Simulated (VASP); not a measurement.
# Lattice of TiFe, functional by functional

How much does the relaxed cell of TiFe depend on the functional? The starting structure is a measured crystal structure from the Crystallography Open Database.

Program: VASP 6.6.1. Level of theory: Kohn-Sham DFT with plane waves and PAW; PBEsol, LDA, PBE, PBEsol + D3(BJ), r2SCAN, r2SCAN + rVV10, rev-vdW-DF2 and AM05. Results are calculated unless marked as measured.

### Step 1. The structure

The structure is cubic, space group Pm-3m (No. 221). Conventional cell: a = 2.976 Å, b = 2.976 Å, c = 2.976 Å, α = 90.00°, β = 90.00°, γ = 90.00°. Nearest to Fe lie 8 Ti at 2.58 Å. Ti has 8 Fe at 2.58 Å nearest. Farther neighbours are not listed.

Structure file:

```xyz
2
Lattice="2.9760 0.0000 0.0000 0.0000 2.9760 0.0000 0.0000 0.0000 2.9760" Properties=species:S:1:pos:R:3 pbc="T T T"
Fe    0.0000    0.0000    0.0000
Ti    1.4880    1.4880    1.4880
```

### Step 2. Relaxation with PBEsol

PBEsol restores the gradient expansion of exchange and is tuned for the cells of solids. This run starts from the cell of an earlier relaxation, which isn't shown; the restart sets up the plane waves anew.

File INCAR:

```
SYSTEM = TiFe
PREC = Accurate
ENCUT = 450
EDIFF = 1E-06
NELM = 100
ISMEAR = 1
SIGMA = 0.1
LREAL = .FALSE.
ALGO = Normal
GGA = PS
ISPIN = 2
MAGMOM = 3 1
LMAXMIX = 4
LORBIT = 11
LWAVE = .FALSE.
LCHARG = .FALSE.
KPAR = 2
IBRION = 2
NSW = 50
ISIF = 3
EDIFFG = -0.01
```

File POSCAR:

```
TiFe
1.0
    2.9120113584      0.0000000000      0.0000000000
    0.0000000000      2.9120113584      0.0000000000
    0.0000000000      0.0000000000      2.9120113584
Fe Ti
1 1
Direct
    0.0000000000      0.0000000000      0.0000000000
    0.5000000000      0.5000000000      0.5000000000
```

File KPOINTS:

```
Automatic mesh
0
Gamma
10 10 10
0 0 0
```

Potentials, in the order of the species: Fe and Ti_sv (PBE family, release 64).

The run is started by

```console
$ mpirun -np 2 vasp_std
```

The program printed:

```text
[banner, memory and clock lines left out]
running    2 mpi-ranks, on    1 nodes
 distrk:  each k-point on    1 cores,    2 groups
 distr:  one band on    1 cores,    1 groups

 POSCAR found type information on POSCAR FeTi
 POSCAR found :  2 types and       2 ions
|                                                                             |
|               ----> ADVICE to this user running VASP <----                  |
|                                                                             |
|     You enforced a specific xc type in the INCAR file but a different       |
|     [... a line on the potential file left out ...]
|     I HOPE YOU KNOW WHAT YOU ARE DOING!                                     |
|                                                                             |

 LDA part: xc-table for (Slater+PW92), standard interpolation
 POSCAR, INCAR and KPOINTS ok, starting setup
 FFT: planning ... GRIDC
 FFT: planning ... GRID_SOFT
 FFT: planning ... GRID
 WAVECAR not read
 entering main loop
       N       E                     dE             d eps       ncg     rms          rms(c)
DAV:   1     0.145696210668E+03    0.14570E+03   -0.96128E+03  3664   0.147E+03
DAV:   2    -0.713969998743E+01   -0.15284E+03   -0.14799E+03  3856   0.352E+02
DAV:   3    -0.190628723608E+02   -0.11923E+02   -0.11754E+02  5824   0.918E+01
DAV:   4    -0.195330236836E+02   -0.47015E+00   -0.46958E+00  4168   0.143E+01
DAV:   5    -0.195480517842E+02   -0.15028E-01   -0.15028E-01  4968   0.259E+00    0.205E+01
DAV:   6    -0.209627155175E+02   -0.14147E+01   -0.25079E+01  3696   0.670E+01    0.172E+01
DAV:   7    -0.192097140661E+02    0.17530E+01   -0.25460E+01  4720   0.543E+01    0.131E+01
DAV:   8    -0.182365796036E+02    0.97313E+00   -0.46811E+00  4856   0.230E+01    0.329E+00
DAV:   9    -0.182089187853E+02    0.27661E-01   -0.14057E-01  4440   0.384E+00    0.206E+00
DAV:  10    -0.182153414859E+02   -0.64227E-02   -0.14227E-01  4776   0.364E+00    0.104E+00
DAV:  11    -0.182116462765E+02    0.36952E-02   -0.15616E-02  4440   0.149E+00    0.288E-01
DAV:  12    -0.182118901842E+02   -0.24391E-03   -0.24491E-03  4528   0.577E-01    0.115E-01
DAV:  13    -0.182118319131E+02    0.58271E-04   -0.18059E-04  4944   0.156E-01    0.618E-02
DAV:  14    -0.182118132117E+02    0.18701E-04   -0.18792E-05  5016   0.412E-02    0.335E-02
DAV:  15    -0.182118081873E+02    0.50244E-05   -0.28567E-05  4664   0.539E-02    0.166E-02
DAV:  16    -0.182118086262E+02   -0.43897E-06   -0.32291E-06  2728   0.178E-02
   1 F= -.18211809E+02 E0= -.18211637E+02  d E =-.182118E+02  mag=     0.0025
 curvature:   0.00 expect dE= 0.000E+00 dE for cont linesearch  0.000E+00
 trial: gam= 0.00000 g(F)=  0.000E+00 g(S)=  0.363E-04 ort = 0.000E+00 (trialstep = 0.100E+01)
 search vector abs. value=  0.363E-04
 bond charge predicted
       N       E                     dE             d eps       ncg     rms          rms(c)
DAV:   1    -0.182124330097E+02   -0.62482E-03   -0.15024E-02  3648   0.177E+00    0.236E-01
DAV:   2    -0.182126623092E+02   -0.22930E-03   -0.72803E-03  4096   0.109E+00    0.360E-01
DAV:   3    -0.182119070872E+02    0.75522E-03   -0.55174E-03  5088   0.837E-01    0.133E-01
DAV:   4    -0.182117849115E+02    0.12218E-03   -0.38898E-04  4992   0.204E-01    0.242E-02
DAV:   5    -0.182117935034E+02   -0.85919E-05   -0.26480E-05  5336   0.303E-02    0.204E-02
DAV:   6    -0.182118007335E+02   -0.72301E-05   -0.15266E-05  5760   0.225E-02    0.127E-02
DAV:   7    -0.182118030949E+02   -0.23614E-05   -0.60038E-06  4184   0.193E-02    0.275E-03
DAV:   8    -0.182118031903E+02   -0.95379E-07   -0.73454E-07  2408   0.684E-03
   2 F= -.18211803E+02 E0= -.18211629E+02  d E =0.543595E-05  mag=     0.0007
 trial-energy change:    0.000005  1 .order    0.000003   -0.000036    0.000043
 step:   0.4584(harm=  0.4584)  dis= 0.00000  next Energy=   -18.211817 (dE=-0.833E-05)
 bond charge predicted
       N       E                     dE             d eps       ncg     rms          rms(c)
DAV:   1    -0.182120050360E+02   -0.20194E-03   -0.43993E-03  3648   0.956E-01    0.127E-01
DAV:   2    -0.182120553994E+02   -0.50363E-04   -0.20642E-03  4104   0.583E-01    0.187E-01
DAV:   3    -0.182118536699E+02    0.20173E-03   -0.15888E-03  5104   0.449E-01    0.752E-02
DAV:   4    -0.182118142329E+02    0.39437E-04   -0.12360E-04  4960   0.115E-01    0.123E-02
DAV:   5    -0.182118163338E+02   -0.21008E-05   -0.74590E-06  4832   0.168E-02    0.111E-02
DAV:   6    -0.182118179361E+02   -0.16023E-05   -0.43144E-06  4768   0.110E-02    0.648E-03
DAV:   7    -0.182118182928E+02   -0.35669E-06   -0.15562E-06  3192   0.970E-03
   3 F= -.18211818E+02 E0= -.18211644E+02  d E =-.966653E-05  mag=     0.0002
 curvature:  -0.23 expect dE=-0.998E-06 dE for cont linesearch -0.998E-06
 trial: gam= 0.00000 g(F)=  0.122E-63 g(S)=  0.435E-05 ort =-0.126E-04 (trialstep = 0.892E+00)
 search vector abs. value=  0.435E-05
 reached required accuracy - stopping structural energy minimisation
```

The job ended after 16 s (2 MPI ranks of Intel Xeon 6975P-C (Granite Rapids), shared host; peak memory 0.27 GiB).

The logs omit lines about the potential files and the build; timing stands in the text.

From OUTCAR (step 2):

```text
ion  position               nearest neighbor table
   1  0.000  0.000  0.000-   2 2.52   2 2.52   2 2.52   2 2.52   2 2.52   2 2.52   2 2.52   2 2.52

  LATTYP: Found a simple cubic cell.
 ALAT       =     2.9120113584

 Subroutine GETGRP returns: Found 48 space group operations
 (whereof 48 operations were pure point group operations)

The static configuration has the point symmetry O_h .

 Found     56 irreducible k-points:

   k-points           NKPTS =     56   k-points in BZ     NKDIM =     56   number of bands    NBANDS=     16

   dimension x,y,z NGX =    20 NGY =   20 NGZ =   20
   dimension x,y,z NGXF=    40 NGYF=   40 NGZF=   40

   ENCUT  =  450.0 eV  33.07 Ry    5.75 a.u.   5.04  5.04  5.04*2*pi/ulx,y,z

   NELECT =      20.0000    total number of electrons

 k-points in reciprocal lattice and weights: Automatic mesh
   0.00000000  0.00000000  0.00000000       0.001
   0.10000000  0.00000000  0.00000000       0.006
   0.20000000  0.00000000  0.00000000       0.006
   0.30000000  0.00000000  0.00000000       0.006
   0.40000000  0.00000000  0.00000000       0.006
   0.50000000  0.00000000  0.00000000       0.003
   0.10000000  0.10000000  0.00000000       0.012
   0.20000000  0.10000000  0.00000000       0.024
   0.30000000  0.10000000  0.00000000       0.024
[...]
0.50000000  0.50000000  0.40000000       0.006
   0.50000000  0.50000000  0.50000000       0.001

 average (electrostatic) potential at core
       1 -40.2222       2 -71.6738

 E-fermi :   8.8428

 spin component 1
 k-point     1 :       0.0000    0.0000    0.0000
  band No.  band energies     occupation
    ...
      6       4.8270      1.00000
      7       4.8270      1.00000
      8       7.7788      1.00000
      9       7.7788      1.00000
     10       7.7788      1.00000
     11      10.1438     -0.00000
     12      10.1438     -0.00000
     13      12.2112      0.00000
     14      12.2112      0.00000
     15      12.2112      0.00000
    ...

 k-point     2 :       0.1000    0.0000    0.0000
  band No.  band energies     occupation
    ...
      6       4.9302      1.00000
      7       4.9422      1.00000
      8       7.7633      1.00000
      9       7.7633      1.00000
     10       7.8264      1.00000
     11      10.0112     -0.00000
     12      10.1936     -0.00000
     13      11.8983      0.00000
     14      11.8983      0.00000
     15      12.1499      0.00000
    ...

 k-point     3 :       0.2000    0.0000    0.0000
  band No.  band energies     occupation
    ...
      6       5.2303      1.00000
      7       5.2333      1.00000
      8       7.7306      1.00000
      9       7.7306      1.00000
     10       7.9578      1.00000
     11       9.6318     -0.00000
     12      10.2988     -0.00000
     13      11.2019      0.00000
     14      11.2019      0.00000
     15      11.9827      0.00000
    ...

 k-point     4 :       0.3000    0.0000    0.0000
  band No.  band energies     occupation
    ...
      6       5.5355      1.00000
      7       5.6946      1.00000
      8       7.7096      1.00000
      9       7.7096      1.00000
     10       8.1367      1.00000
     11       9.0656     -0.00359
     12      10.2947     -0.00000
     13      10.4802     -0.00000
     14      10.4802     -0.00000
     15      11.7593      0.00000
    ...

 k-point     5 :       0.4000    0.0000    0.0000
  band No.  band energies     occupation
    ...
      7       6.2358      1.00000
      8       7.7152      1.00000
      9       7.7152      1.00000
     10       8.2990      1.00000
     11       8.4387      1.00000
     12       9.9532     -0.00000
     13       9.9532     -0.00000
     14       9.9934     -0.00000
     15      11.5609      0.00000
     16      13.5732      0.00000

 k-point     6 :       0.5000    0.0000    0.0000
  band No.  band energies     occupation
    ...
      7       6.5522      1.00000
      8       7.7251      1.00000
      9       7.7251      1.00000
     10       8.0889      1.00000
     11       8.3664      1.00000
     12       9.7508     -0.00000
     13       9.7577     -0.00000
     14       9.7577     -0.00000
     15      11.4797      0.00000
     16      13.3553      0.00000

  Total        0.0077568      0.0077568      0.0077568     -0.0000000     -0.0000000      0.0000000
  in kB        0.5036572      0.5036572      0.5036572     -0.0000000     -0.0000000      0.0000000
  external PRESSURE =       0.5036572 kB  Pullay stress =       0.0000000 kB

  energy-cutoff  :      450.00
  volume of cell :       24.67
      direct lattice vectors                 reciprocal lattice vectors
     2.911289707 -0.000000000  0.000000000     0.343490377  0.000000000 -0.000000000
    -0.000000000  2.911289707  0.000000000     0.000000000  0.343490377 -0.000000000
     0.000000000  0.000000000  2.911289707    -0.000000000 -0.000000000  0.343490377

 POSITION                                       TOTAL-FORCE (eV/Angst)
 -----------------------------------------------------------------------------------
      0.00000      0.00000      0.00000         0.000000      0.000000      0.000000
      1.45564      1.45564      1.45564        -0.000000      0.000000      0.000000
 -----------------------------------------------------------------------------------
    total drift:                               -0.000000      0.000000      0.000000

  FREE ENERGIE OF THE ION-ELECTRON SYSTEM (eV)
  ---------------------------------------------------
  free  energy   TOTEN  =       -18.2118182928 eV

  energy  without entropy=      -18.2112954561  energy(sigma->0) =      -18.21164401

 reached required accuracy - stopping structural energy minimisation

 total charge
# of ion       s       p       d       tot
------------------------------------------
    1        0.531   0.515   6.419   7.466
    2        2.276   6.218   1.947  10.441
--------------------------------------------------
tot          2.807   6.733   8.366  17.907

 magnetization (x)
# of ion       s       p       d       tot
------------------------------------------
    1       -0.000  -0.000   0.001   0.001
    2       -0.000  -0.000  -0.000  -0.000
--------------------------------------------------
tot         -0.000  -0.000   0.000   0.000

[... 6 further parts left out ...]
```

The moments of the start collapse, so the state is non-magnetic; other starts or orders were not tried. The PAW data sets were made with PBE, which is usual practice but a small mismatch for other functionals. The run keeps the 48 symmetry operations of its start, so it cannot find a distortion of lower symmetry.

With PBEsol the relaxed cell holds 12.337 Å³ an atom, -6.38 % against the measured cell, with a = 2.911 Å.

### Step 3. Relaxation with LDA

LDA, the lowest rung, knows the local density alone. This run starts from the cell of an earlier relaxation, which isn't shown; the restart sets up the plane waves anew.

Changes to INCAR since step 2:

```diff
@@ -9,3 +9,3 @@
 ALGO = Normal
-GGA = PS
+GGA = CA
 ISPIN = 2
```

File POSCAR:

```
TiFe
1.0
    2.8835784922      0.0000000000      0.0000000000
    0.0000000000      2.8835784922      0.0000000000
    0.0000000000      0.0000000000      2.8835784922
Fe Ti
1 1
Direct
    0.0000000000      0.0000000000      0.0000000000
    0.5000000000      0.5000000000      0.5000000000
```

KPOINTS is that of step 2.

The projector-augmented-wave data sets are Fe and Ti_sv (LDA family, release 64).

The run is started by

```console
$ mpirun -np 2 vasp_std
```

The program printed:

```text
[banner, memory and clock lines left out]
running    2 mpi-ranks, on    1 nodes
[...]
LDA part: xc-table for (Slater(with rela. corr.)+CA(PZ))
 , standard interpolation
 POSCAR, INCAR and KPOINTS ok, starting setup
[...]
entering main loop
       N       E                     dE             d eps       ncg     rms          rms(c)
DAV:   1     0.145738060671E+03    0.14574E+03   -0.96169E+03  3672   0.151E+03
DAV:   2    -0.757471241073E+01   -0.15331E+03   -0.14842E+03  3808   0.356E+02
DAV:   3    -0.195501585083E+02   -0.11975E+02   -0.11855E+02  5848   0.929E+01
DAV:   4    -0.200146937764E+02   -0.46454E+00   -0.46387E+00  4168   0.144E+01
[...]
DAV:  14    -0.189183107298E+02    0.93359E-05   -0.26928E-05  5024   0.509E-02    0.289E-02
DAV:  15    -0.189183117574E+02   -0.10276E-05   -0.14566E-05  4384   0.397E-02    0.187E-02
DAV:  16    -0.189183108769E+02    0.88054E-06   -0.28977E-06  2120   0.178E-02
   1 F= -.18918311E+02 E0= -.18918113E+02  d E =-.189183E+02  mag=    -0.0001
[...]
DAV:   7    -0.189183086809E+02   -0.37680E-05   -0.11117E-05  4704   0.265E-02    0.360E-03
DAV:   8    -0.189183087759E+02   -0.95023E-07   -0.17584E-06  3048   0.868E-03
   2 F= -.18918309E+02 E0= -.18918117E+02  d E =0.210093E-05  mag=    -0.0000
 trial-energy change:    0.000002  1 .order   -0.000000   -0.000058    0.000058
 step:   0.5004(harm=  0.5004)  dis= 0.00000  next Energy=   -18.918325 (dE=-0.144E-04)
[...]
N       E                     dE             d eps       ncg     rms          rms(c)
DAV:   1    -0.189185749384E+02   -0.26626E-03   -0.59801E-03  3648   0.114E+00    0.146E-01
DAV:   2    -0.189186038946E+02   -0.28956E-04   -0.25581E-03  4160   0.692E-01    0.200E-01
DAV:   3    -0.189183788562E+02    0.22504E-03   -0.20009E-03  5144   0.535E-01    0.901E-02
DAV:   4    -0.189183211989E+02    0.57657E-04   -0.17853E-04  4880   0.148E-01    0.139E-02
DAV:   5    -0.189183244404E+02   -0.32415E-05   -0.10456E-05  5264   0.198E-02    0.131E-02
DAV:   6    -0.189183269515E+02   -0.25111E-05   -0.50456E-06  5176   0.129E-02    0.749E-03
DAV:   7    -0.189183278279E+02   -0.87635E-06   -0.25570E-06  3752   0.126E-02
   3 F= -.18918328E+02 E0= -.18918132E+02  d E =-.169510E-04  mag=     0.0000
[...]
reached required accuracy - stopping structural energy minimisation
```

Wall time 13 s (2 MPI ranks); peak memory 0.26 GiB.

OUTCAR, selected parts (step 3):

```text
  Total        0.0052002      0.0052002      0.0052002      0.0000000     -0.0000000      0.0000000
  in kB        0.3478386      0.3478386      0.3478386      0.0000000     -0.0000000      0.0000000
  external PRESSURE =       0.3478386 kB  Pullay stress =       0.0000000 kB

 POSITION                                       TOTAL-FORCE (eV/Angst)
 -----------------------------------------------------------------------------------
      0.00000      0.00000      0.00000        -0.000000     -0.000000      0.000000
      1.44130      1.44130      1.44130         0.000000      0.000000      0.000000
 -----------------------------------------------------------------------------------
    total drift:                                0.000000      0.000000      0.000000

  FREE ENERGIE OF THE ION-ELECTRON SYSTEM (eV)
  ---------------------------------------------------
  free  energy   TOTEN  =       -18.9183278279 eV

  energy  without entropy=      -18.9177405749  energy(sigma->0) =      -18.91813208

 magnetization (x)
# of ion       s       p       d       tot
------------------------------------------
    1        0.000  -0.000   0.000   0.000
    2       -0.000  -0.000  -0.000  -0.000
--------------------------------------------------
tot         -0.000  -0.000   0.000   0.000

[... 2 parts as in an earlier step ...]

[... 2 further parts left out ...]
[key lines of the parts left out:]
E-fermi :   9.1116
```

With LDA the relaxed cell holds 11.976 Å³ an atom, -9.12 % against the measured cell, with a = 2.883 Å. That is -2.93 % from PBEsol.

[end of part 1 of 3]

[Lines on the potential files, build, host, timing and source positions are cut from VASP's logs without a mark.]

[Logs are printed without paths, hosts, clocks, repeated set-up lines and the standing remarks that a program may print on its own settings, such as how far it seeks lower states.]

[Hosts, paths, dates, database ids (printed as entryN), source tags and the programs' standing remarks are cut or masked in the printed files.]
